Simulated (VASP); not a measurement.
# KRuN (Cm) in VASP: reference runs, part 2 of 2

VASP 6.6.1.

## 6. Equation of state, PBE, 17.11 Å³/atom (volume scaled by 0.98)

Input file INCAR:

```
SYSTEM = KRuN
PREC = Accurate ; ENCUT = 520
EDIFF = 1E-7 ; ISMEAR = -1
SIGMA = 0.05 ; LREAL = .False.
LASPH = .True. ; NELM = 80
ALGO = Normal ; ISIF = 2
LWAVE = .False. ; LCHARG = .False.
GGA = PE ; NBANDS = 21
```

Input file KPOINTS:

```
regular mesh
0
Gamma
  9 9 5
  0 0 0
```

Input file POSCAR:

```
KRuN
1.0
    2.8220340856     -1.6344879302      0.0000000000
    2.8220340856      1.6344879302      0.0000000000
   -1.8788273281      0.0000000000      5.5652870170
Ru K N
1 1 1
Direct
    0.4229420000      0.4229420000      0.5454880000
    0.9277120000      0.9277120000      0.0591830000
    0.7313450000      0.7313450000      0.4683280000
```

Potentials or basis: VASP PAW PBE potentials, release 64 (Ru_pv, K_sv, N).

Started as:

```
$ cat potpaw_PBE.64/Ru_pv/POTCAR potpaw_PBE.64/K_sv/POTCAR potpaw_PBE.64/N/POTCAR > POTCAR
$ mpirun -np 1 vasp_std > vasp.out
```

It took 2.5 min on 1 thread of AMD EPYC 7R43 (Zen 3), shared host; peak memory 0.23 GiB.

The run converged. Its results:

- Free energy: -18.1129 eV
- Pressure: 1.3 GPa
- Largest force: 0.037 eV/Å
- Band gap on the k mesh: 0.61 eV, indirect (least direct gap 1.27 eV)

Caveat: an odd mesh through Γ misses points on the zone boundary, where band edges often lie.

## 7. Equation of state, PBE, 17.81 Å³/atom (volume scaled by 1.02)

Input file INCAR:

```
SYSTEM = KRuN
PREC = Accurate
ENCUT = 520
EDIFF = 1E-7
ISMEAR = -1
SIGMA = 0.05
LREAL = .FALSE.
LASPH = .TRUE.
NELM = 80
ALGO = Normal
ISIF = 2
LWAVE = .FALSE.
LCHARG = .FALSE.
GGA = PE
NBANDS = 21
```

Input file KPOINTS:

```
Automatic mesh
0
G
  9 9 5
  0 0 0
```

Input file POSCAR:

```
KRuN
1.0
    2.8599182583     -1.6564299838      0.0000000000
    2.8599182583      1.6564299838      0.0000000000
   -1.9040494965      0.0000000000      5.6399977712
Ru K N
1 1 1
Direct
    0.4229420000      0.4229420000      0.5454880000
    0.9277120000      0.9277120000      0.0591830000
    0.7313450000      0.7313450000      0.4683280000
```

Started as:

```
$ cat potpaw_PBE.64/Ru_pv/POTCAR potpaw_PBE.64/K_sv/POTCAR potpaw_PBE.64/N/POTCAR > POTCAR
$ mpirun -np 1 vasp_std > vasp.out
```

It took 3 min on 1 thread of AMD EPYC 7R43 (Zen 3), shared host; peak memory 0.25 GiB.

It converged, with:

| Quantity | Value |
| --- | --- |
| Free energy | -18.1022 eV |
| Pressure | -3.0 GPa |
| Largest force | 0.296 eV/Å |
| Band gap on the k mesh | 0.57 eV, indirect (least direct gap 1.20 eV) |

Caveat: an odd mesh through Γ misses points on the zone boundary, where band edges often lie.

## 8. Equation of state, PBE, 18.16 Å³/atom (volume scaled by 1.04)

Input file INCAR:

```
SYSTEM = KRuN
PREC     = Accurate       ! precision mode
ENCUT    = 520            ! plane-wave cutoff, eV
EDIFF    = 1E-7           ! SCF threshold, eV
ISMEAR   = -1             ! smearing method
SIGMA    = 0.05           ! smearing width, eV
LREAL    = .False.        ! projectors in reciprocal space
LASPH    = .True.         ! aspherical terms in the spheres
NELM     = 80             ! most SCF steps
ALGO     = Normal         ! electronic algorithm
ISIF     = 2              ! what is computed and relaxed
LWAVE    = .False.        ! write WAVECAR
LCHARG   = .False.        ! write CHGCAR
GGA      = PE             ! functional
NBANDS   = 21             ! bands
```

Input file KPOINTS:

```
regular mesh
0
Gamma
  9 9 5
  0 0 0
```

Input file POSCAR:

```
KRuN
1.0
    2.8784896765     -1.6671863240      0.0000000000
    2.8784896765      1.6671863240      0.0000000000
   -1.9164138007      0.0000000000      5.6766221595
Ru K N
1 1 1
Direct
    0.4229420000      0.4229420000      0.5454880000
    0.9277120000      0.9277120000      0.0591830000
    0.7313450000      0.7313450000      0.4683280000
```

Started as:

```
$ cat potpaw_PBE.64/Ru_pv/POTCAR potpaw_PBE.64/K_sv/POTCAR potpaw_PBE.64/N/POTCAR > POTCAR
$ mpirun -np 1 vasp_std > vasp.out
```

Wall time 3.2 min (1 thread of AMD EPYC 7R43 (Zen 3), shared host); peak memory 0.24 GiB.

The run converged. Its results:

| Quantity | Value |
| --- | --- |
| Free energy | -18.0774 eV |
| Pressure | -4.8 GPa |
| Largest force | 0.428 eV/Å |
| Band gap on the k mesh | 0.54 eV, indirect (least direct gap 1.16 eV) |

Caveat: an odd mesh through Γ misses points on the zone boundary, where band edges often lie.

## 9. Equation of state, PBE, 18.51 Å³/atom (volume scaled by 1.06)

Input file INCAR:

```
SYSTEM = KRuN
PREC = Accurate
ENCUT = 520
EDIFF = 1E-7
ISMEAR = -1
SIGMA = 0.05
LREAL = .FALSE.
LASPH = .TRUE.
NELM = 80
ALGO = Normal
ISIF = 2
LWAVE = .FALSE.
LCHARG = .FALSE.
GGA = PE
NBANDS = 21
```

Input file KPOINTS:

```
Automatic mesh
0
G
  9 9 5
  0 0 0
```

Input file POSCAR:

```
KRuN
1.0
    2.8968245000     -1.6778056315      0.0000000000
    2.8968245000      1.6778056315      0.0000000000
   -1.9286205872      0.0000000000      5.7127799634
Ru K N
1 1 1
Direct
    0.4229420000      0.4229420000      0.5454880000
    0.9277120000      0.9277120000      0.0591830000
    0.7313450000      0.7313450000      0.4683280000
```

Potentials or basis: VASP PAW PBE potentials, release 64 (Ru_pv, K_sv, N).

Started as:

```
$ cat potpaw_PBE.64/Ru_pv/POTCAR potpaw_PBE.64/K_sv/POTCAR potpaw_PBE.64/N/POTCAR > POTCAR
$ mpirun -np 1 vasp_std > vasp.out
```

It took 2.9 min on 1 thread of AMD EPYC 7R43 (Zen 3), shared host; peak memory 0.25 GiB.

Results (log left out):

| Item | Value |
| --- | --- |
| Free energy | -18.0414 eV |
| Pressure | -6.4 GPa |
| Largest force | 0.550 eV/Å |
| Band gap on the k mesh | 0.52 eV, indirect (least direct gap 1.12 eV) |

Caveat: an odd mesh through Γ misses points on the zone boundary, where band edges often lie.

## 10. Equation of state, PBE

Potentials or basis: VASP PAW PBE potentials, release 64 (Ru_pv, K_sv, N).

No new run: the results of the series are fitted here.

Results:

```
Equilibrium volume                        : 17.33 Å³/atom
Bulk modulus at fixed shape and positions : 111 GPa
Pressure derivative of the bulk modulus   : 4.6
```

Energy against volume, from the lowest point:
```
volume (Å³/atom)  energy (meV/atom)
          16.415              17.98
          16.764               6.35
          17.114               0.56
          17.463               0.00
          17.812               4.10
          18.161              12.38
          18.511              24.38
```

Caveat: the cell was scaled at fixed shape and fractional positions, which overstates the stiffness of a crystal with free parameters, most of all of layers and chains.

## 11. Summary

| task | cell | gap on the mesh (eV) | pressure (GPa) | largest force (eV/Å) |
| --- | --- | --- | --- | --- |
| single point | as given | 0.59 | -0.9 | 0.16 |
| single point | atoms moved at random, drawn with an rms of 0.05 Å | 0.61 | 1.0 | 1.04 |
| equation of state | as given | - | - | - |

Alike in all rows: level PBE; potentials or basis VASP PAW PBE potentials, release 64 (Ru_pv, K_sv, N); no spin polarisation; k mesh 9 × 9 × 5; cutoff (eV) 520; smearing fermi-dirac 0.05 eV.

Caveats: an odd mesh through Γ misses points on the zone boundary, where band edges often lie (some runs); the cell was scaled at fixed shape and fractional positions, which overstates the stiffness of a crystal with free parameters, most of all of layers and chains (some runs).

Absolute energies hang on the potentials; compare differences alone.
